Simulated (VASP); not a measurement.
# MgCd3 (Fm-3m) in VASP: further runs

Aim: see how the results for MgCd3 move with the level of theory and the settings. Levels: LDA, BLYP+D3(BJ). Tasks: single point.

Everything below comes from runs of VASP 6.6.1. Logs are shortened: lines on timing, memory, paths and dates and some standing lists are left out, and cuts for length are marked.

## 1. The crystal as given

Symmetry: Fm-3m, No. 225, cubic system. The conventional cell has a = 6.824 Å, b = 6.824 Å, c = 6.824 Å, α = 90.00°, β = 90.00°, γ = 90.00°. Mg (site symmetry m-3m) has 8 Cd at 2.95 Å as nearest neighbours. Cd (site symmetry m-3m) is surrounded by 8 Cd at 2.95 Å. Around Cd (site symmetry -43m) lie 4 Mg at 2.95 Å and 4 Cd at 2.95 Å.

The cell comes from a database or a generator and needn't be the stable form of this composition.

## 2. Single point, LDA

Contents of INCAR:

```
PREC = Accurate
ENCUT = 520
EDIFF = 1E-6
ISMEAR = -1
SIGMA = 0.1
LREAL = False
LASPH = True
NELM = 60
ALGO = Normal
ISIF = 2
LWAVE = False
LCHARG = True
GGA = CA
LELF = True
LVHAR = True
NBANDS = 27
```

Contents of KPOINTS:

```
Automatic mesh
0
Gamma
  5 5 5
```

Contents of POSCAR:

```
MgCd3
1.0
    0.0000000000      3.4119025142      3.4119025142
    3.4119025142      0.0000000000      3.4119025142
    3.4119025142      3.4119025142      0.0000000000
Mg Cd
1 3
Direct
    0.5000000000      0.5000000000      0.5000000000
    0.0000000000      0.0000000000      0.0000000000
    0.2500000000      0.2500000000      0.2500000000
    0.7500000000      0.7500000000      0.7500000000
```

Potentials or basis: VASP PAW LDA potentials, release 64 (Mg, Cd).

Run with:

```
cat potpaw_LDA.64/Mg/POTCAR potpaw_LDA.64/Cd/POTCAR > POTCAR
mpirun -np 1 vasp_std > vasp.out
```

OUTCAR:

```text
PREC = Accurate
   ENCUT = 520
   EDIFF = 1E-6
   ISMEAR = -1
   LREAL = False
   LASPH = True
   NELM = 60
   ISIF = 2
   GGA = CA

 ion  position               nearest neighbor table
   1  0.500  0.500  0.500-   3 2.95   3 2.95   3 2.95   3 2.95   4 2.95   4 2.95   4 2.95   4 2.95
                             2 3.41   2 3.41   2 3.41   2 3.41   2 3.41   2 3.41
   2  0.000  0.000  0.000-   4 2.95   4 2.95   4 2.95   3 2.95   4 2.95   3 2.95   3 2.95   3 2.95
                             1 3.41   1 3.41   1 3.41   1 3.41   1 3.41   1 3.41
   3  0.250  0.250  0.250-   2 2.95   2 2.95   2 2.95   1 2.95   2 2.95   1 2.95   1 2.95   1 2.95
                             4 3.41   4 3.41   4 3.41   4 3.41   4 3.41   4 3.41
   4  0.750  0.750  0.750-   1 2.95   1 2.95   1 2.95   1 2.95   2 2.95   2 2.95   2 2.95   2 2.95
                             3 3.41   3 3.41   3 3.41   3 3.41   3 3.41   3 3.41

  LATTYP: Found a face centered cubic cell.
 ALAT       =     6.8238050284

  Lattice vectors:

 A1 = (   0.0000000000,   3.4119025142,   3.4119025142)
 A2 = (   3.4119025142,   0.0000000000,   3.4119025142)
 A3 = (   3.4119025142,   3.4119025142,   0.0000000000)

Analysis of symmetry for initial positions (statically):
=====================================================================
 Subroutine PRICEL returns:
 Original cell was already a primitive cell.

 Routine SETGRP: Setting up the symmetry group for a
 face centered cubic supercell.

 Subroutine GETGRP returns: Found 48 space group operations
 (whereof 48 operations were pure point group operations)
 out of a pool of 48 trial point group operations.

The static configuration has the point symmetry O_h .

Analysis of symmetry for dynamics (positions and initial velocities):
=====================================================================
 Subroutine PRICEL returns:
 Original cell was already a primitive cell.

 Routine SETGRP: Setting up the symmetry group for a
 face centered cubic supercell.

 Subroutine GETGRP returns: Found 48 space group operations
 (whereof 48 operations were pure point group operations)
 out of a pool of 48 trial point group operations.

The dynamic configuration has the point symmetry O_h .

 Subroutine INISYM returns: Found 48 space group operations
 (whereof 48 operations are pure point group operations),
 and found     1 'primitive' translations

----------------------------------------------------------------------------------------

                                     Primitive cell

  volume of cell :      79.4365

  direct lattice vectors                    reciprocal lattice vectors
     0.000000000  3.411902514  3.411902514    -0.146545805  0.146545805  0.146545805
     3.411902514  0.000000000  3.411902514     0.146545805 -0.146545805  0.146545805
     3.411902514  3.411902514  0.000000000     0.146545805  0.146545805 -0.146545805

  length of vectors
     4.825158809  4.825158809  4.825158809     0.253824780  0.253824780  0.253824780

  position of ions in fractional coordinates (direct lattice)
     0.500000000  0.500000000  0.500000000
     0.000000000  0.000000000  0.000000000
     0.250000000  0.250000000  0.250000000
     0.750000000  0.750000000  0.750000000

  ion indices of the primitive-cell ions
   primitive index   ion index
                 1           1
                 2           2
                 3           3
                 4           4

----------------------------------------------------------------------------------------

 KPOINTS: Automatic mesh

Automatic generation of k-mesh.
 Grid dimensions read from file:
 generate k-points for:    5    5    5

 Generating k-lattice:

  Cartesian coordinates                     Fractional coordinates (reciprocal lattice)
    -0.029309161  0.029309161  0.029309161     0.200000000  0.000000000  0.000000000
     0.029309161 -0.029309161  0.029309161     0.000000000  0.200000000  0.000000000
     0.029309161  0.029309161 -0.029309161     0.000000000  0.000000000  0.200000000

  Length of vectors
     0.050764956  0.050764956  0.050764956

  Shift w.r.t. Gamma in fractional coordinates (k-lattice)
     0.000000000  0.000000000  0.000000000

 Subroutine IBZKPT returns following result:
 ===========================================

 Found     10 irreducible k-points:

 Following reciprocal coordinates:
            Coordinates               Weight
  0.000000  0.000000  0.000000      1.000000
  0.200000  0.000000  0.000000      8.000000
  0.400000  0.000000  0.000000      8.000000
  0.200000  0.200000  0.000000      6.000000
  0.400000  0.200000  0.000000     24.000000
 -0.400000  0.200000  0.000000     24.000000
 -0.200000  0.200000  0.000000     12.000000
  0.400000  0.400000  0.000000      6.000000
 -0.400000  0.400000  0.000000     12.000000
 -0.400000  0.400000  0.200000     24.000000
   k-points           NKPTS =     10   k-points in BZ     NKDIM =     10   number of bands    NBANDS=     27
   number of dos      NEDOS =    301   number of ions     NIONS =      4
   total plane-waves  NPLWV =  46656
   dimension x,y,z NGX =    36 NGY =   36 NGZ =   36
   dimension x,y,z NGXF=    72 NGYF=   72 NGZF=   72
   ions per type =               1   3
   NGX,Y,Z   is equivalent  to a cutoff of  12.40, 12.40, 12.40 a.u.
   NGXF,Y,Z  is equivalent  to a cutoff of  24.81, 24.81, 24.81 a.u.
 SYSTEM =  unknown system
   PREC   = accura    normal or accurate (medium, high low for compatibility)
   ISTART =      0    job   : 0-new  1-cont  2-samecut
   ICHARG =      2    charge: 1-file 2-atom 10-const
   ISPIN  =      1    spin polarized calculation?
   LNONCOLLINEAR =      F non collinear calculations
   LSORBIT =      F    spin-orbit coupling
   LASPH  =      T    aspherical Exc in radial PAW
   ENCUT  =  520.0 eV  38.22 Ry    6.18 a.u.   8.97  8.97  8.97*2*pi/ulx,y,z
   NELM   =     60;   NELMIN=  2; NELMDL= -5     # of ELM steps
   EDIFF  = 0.1E-05   stopping-criterion for ELM
   LREAL  =      F    real-space projection
   EDIFFG = 0.1E-04   stopping-criterion for IOM
   NSW    =      0    number of steps for IOM
   IBRION =     -1    ionic relax: 0-MD 1-quasi-New 2-CG
   NFREE  =      0    steps in history (QN), initial steepest desc. (CG)
   ISIF   =      2    stress and relaxation
   ISYM   =      2    0-nonsym 1-usesym 2-fastsym
   POTIM  = 0.5000    time-step for ionic-motion
   TEBEG  =    0.0;   TEEND  =   0.0 temperature during run
   PSTRESS=    0.0 pullay stress
   NELECT =      38.0000    total number of electrons
   NUPDOWN=      -1.0000    fix difference up-down
   EMIN   =  10.00;   EMAX   =-10.00  energy-range for DOS
   EFERMI =   0.00;   METHOD = LEGACY
   ISMEAR =    -1;   SIGMA  =   0.10  broadening in eV -4-tet -1-fermi 0-gaus
   EFERMI_NEDOS =   21; number of points for ismear=-14 and -15
   IALGO  =     38    algorithm
   IMIX   =      4    mixing-type and parameters
     AMIX     =   0.40;   BMIX     =  1.00
     AMIX_MAG =   1.60;   BMIX_MAG =  1.00
  volume/ion in A,a.u.               =      19.86       134.02
  Fermi-wavevector in a.u.,A,eV,Ry     =   1.280352  2.419515 22.304051  1.639301
  Thomas-Fermi vector in A             =   2.412785
   LORBIT       =      0    0 simple, 1 ext, 2 COOP (PROOUT), +10 PAW based schemes
   GGA     = CA    functional components
   LHFCALC =     F    Hartree Fock is set to
   AEXX    =    0.0000 exact exchange contribution
   IVDW    =     0    specifies the selected vdW correction
   LEPSILON=     F    determine dielectric tensor
   LRPA    =     F    only Hartree local field effects (RPA)
 non-spin polarized calculation
  energy-cutoff  :      520.00
  volume of cell :       79.44
 maximum number of plane-waves:      2156
   NGX = 17   NGY = 17   NGZ = 17

 number of electron      37.9999992 magnetization

 Free energy of the ion-electron system (eV)
  ---------------------------------------------------
  ext. energy  EPLUGINS =         0.00000000
  ---------------------------------------------------
  free energy    TOTEN  =        -6.67677438 eV

  energy without entropy =       -6.62538728  energy(sigma->0) =       -6.65108083

 E-fermi :   3.3931     XC(G=0): -11.1657

 val. band max:        3.3582954881   @ k =   0.2000   0.2000   0.0000
 cond. band min:       3.4795449196   @ k =   0.4000   0.4000   0.0000
 fundamental gap:      0.1212494315
 Fermi energy:         3.3930505392

 k-point     1 :       0.0000    0.0000    0.0000
  band No.  band energies     occupation
      1      -6.4035      2.00000
      2      -6.4035      2.00000
      3      -6.0771      2.00000
      4      -6.0771      2.00000
      5      -6.0771      2.00000
      6      -6.0535      2.00000
[... 19 lines left out ...]
     26       7.0476      0.00000
     27       7.0476      0.00000

 k-point     2 :       0.2000    0.0000    0.0000
  band No.  band energies     occupation
      1      -6.3238      2.00000
      2      -6.3238      2.00000
      3      -6.2475      2.00000
      4      -6.1816      2.00000
      5      -6.1816      2.00000
      6      -5.9174      2.00000
[... 19 lines left out ...]
     26       7.3376      0.00000
     27       9.7981      0.00000

 k-point     3 :       0.4000    0.0000    0.0000
  band No.  band energies     occupation
      1      -6.2600      2.00000
      2      -6.2600      2.00000
      3      -6.2282      2.00000
      4      -6.1219      2.00000
      5      -6.1219      2.00000
      6      -5.7922      2.00000
[... 19 lines left out ...]
     26       9.6644      0.00000
     27      12.9829      0.00000

 k-point     4 :       0.2000    0.2000    0.0000
  band No.  band energies     occupation
      1      -6.3485      2.00000
      2      -6.3013      2.00000
      3      -6.2437      2.00000
      4      -6.2437      2.00000
      5      -6.1060      2.00000
      6      -6.0641      2.00000
[... 19 lines left out ...]
     26       8.8221      0.00000
     27       8.8221      0.00000
[... 96 lines left out ...]
      4      -6.2782      2.00000
      5      -6.0633      2.00000
      6      -5.8510      2.00000
[... 19 lines left out ...]
     26      12.3365      0.00000
     27      12.3878      0.00000

 k-point     9 :      -0.4000    0.4000    0.0000
  band No.  band energies     occupation
      1      -6.3671      2.00000
      2      -6.3179      2.00000
      3      -6.2838      2.00000
      4      -6.2587      2.00000
      5      -5.9170      2.00000
      6      -5.8625      2.00000
[... 19 lines left out ...]
     26      12.0696      0.00000
     27      13.1635      0.00000

 k-point    10 :      -0.4000    0.4000    0.2000
  band No.  band energies     occupation
      1      -6.3377      2.00000
      2      -6.2901      2.00000
      3      -6.2441      2.00000
      4      -6.2348      2.00000
      5      -6.0623      2.00000
      6      -5.8980      2.00000
[... 19 lines left out ...]
     26      10.7999      0.00000
     27      12.2628      0.00000

------------------------ aborting loop because EDIFF is reached ----------------------------------------

  FORCE on cell =-STRESS in cart. coord.  units (eV):
  Direction    XX          YY          ZZ          XY          YZ          ZX
  --------------------------------------------------------------------------------------
  -------------------------------------------------------------------------------------
  Total        0.0958539      0.0958539      0.0958539      0.0000000      0.0000000      0.0000000
  in kB        1.9333049      1.9333049      1.9333049      0.0000000      0.0000000      0.0000000
  external PRESSURE =       1.9333049 kB  Pullay stress =       0.0000000 kB

 VOLUME and BASIS-vectors are now :
 -----------------------------------------------------------------------------
  energy-cutoff  :      520.00
  volume of cell :       79.44
      direct lattice vectors                 reciprocal lattice vectors
     0.000000000  3.411902514  3.411902514    -0.146545805  0.146545805  0.146545805
     3.411902514  0.000000000  3.411902514     0.146545805 -0.146545805  0.146545805
     3.411902514  3.411902514  0.000000000     0.146545805  0.146545805 -0.146545805

 POSITION                                       TOTAL-FORCE (eV/Angst)
 -----------------------------------------------------------------------------------
      3.41190      3.41190      3.41190         0.000000     -0.000000      0.000000
      0.00000      0.00000      0.00000         0.000000     -0.000000      0.000000
      1.70595      1.70595      1.70595        -0.000000     -0.000000     -0.000000
      5.11785      5.11785      5.11785         0.000000      0.000000      0.000000
 -----------------------------------------------------------------------------------
    total drift:                                0.000000      0.000000      0.000000

  FREE ENERGIE OF THE ION-ELECTRON SYSTEM (eV)
  ---------------------------------------------------
  free  energy   TOTEN  =        -6.6767743831 eV

  energy  without entropy=       -6.6253872826  energy(sigma->0) =       -6.65108083
```

Run time: 18 s. Hardware: 1 thread of Intel Xeon Platinum 8259CL at 2.50GHz (Skylake/Cascade Lake), shared host; peak memory 0.18 GiB.

What came out:

- Free energy: -6.6768 eV
- Pressure: 0.2 GPa
- Band gap on the k mesh: none (metal or under the smearing width)

Levels at points of the mesh, in eV from the Fermi level:
```csv
k point,band 17,band 18,band 19,band 20,band 21,band 22
"(0.00, 0.00, 0.00)",1.40,1.52,1.52,1.52,2.25,2.56
```

## 3. Single point, BLYP+D3(BJ)

This run uses another cell than the first one, of 20.71 Å³/atom, 1.043 times its volume.

Contents of INCAR:

```
AGGAC = 1.0
AGGAX = 1.0
ALDAC = 0.0
ALDAX = 1.0
ALGO = Normal
EDIFF = 1E-6
ENCUT = 520
GGA = B5
ISIF = 2
ISMEAR = -1
IVDW = 12
LASPH = T
LCHARG = T
LELF = T
LREAL = F
LVHAR = T
LWAVE = F
NBANDS = 27
NELM = 80
PREC = Accurate
SIGMA = 0.1
VDW_A1 = 0.4298
VDW_A2 = 4.2359
VDW_S6 = 1.0
VDW_S8 = 2.6996
```

Contents of KPOINTS:

```
k-points
0
Gamma
  5 5 5
```

Contents of POSCAR:

```
MgCd3
1.0
    0.0000000000      3.4601095545      3.4601095545
    3.4601095545      0.0000000000      3.4601095545
    3.4601095545      3.4601095545      0.0000000000
Mg Cd
1 3
Direct
    0.5000000000      0.5000000000      0.5000000000
    0.0000000000      0.0000000000      0.0000000000
    0.2500000000      0.2500000000      0.2500000000
    0.7500000000      0.7500000000      0.7500000000
```

Potentials or basis: VASP PAW PBE potentials, release 64 (Mg, Cd).

Run with:

```
cat potpaw_PBE.64/Mg/POTCAR potpaw_PBE.64/Cd/POTCAR > POTCAR
mpirun -np 1 vasp_std > vasp.out
```

Run time: 41 s. Hardware: 1 thread of Intel Xeon Platinum 8259CL at 2.50GHz (Skylake/Cascade Lake), shared host; peak memory 0.22 GiB.

The run converged. Its results:

```yaml
Free_energy: -4.7326 eV
Pressure: 0.4 GPa
Band_gap_on_the_k_mesh: none (metal or under the smearing width)
Dispersion_energy_per_atom: -0.963 eV
```

Levels at points of the mesh, in eV from the Fermi level:
| k point | band 15 | band 16 | band 17 | band 18 | band 19 | band 20 | band 21 | band 22 | band 23 | band 24 |
| --- | --- | --- | --- | --- | --- | --- | --- | --- | --- | --- |
| (0.00, 0.00, 0.00) | -8.62 | -8.62 | 1.19 | 1.66 | 1.66 | 1.66 | 2.06 | 2.67 | 2.67 | 2.67 |

Caveat: the PAW data sets were made with another functional, which shifts forces and pressure a little; pairwise dispersion overbinds metals, which lowers pressure and volume.
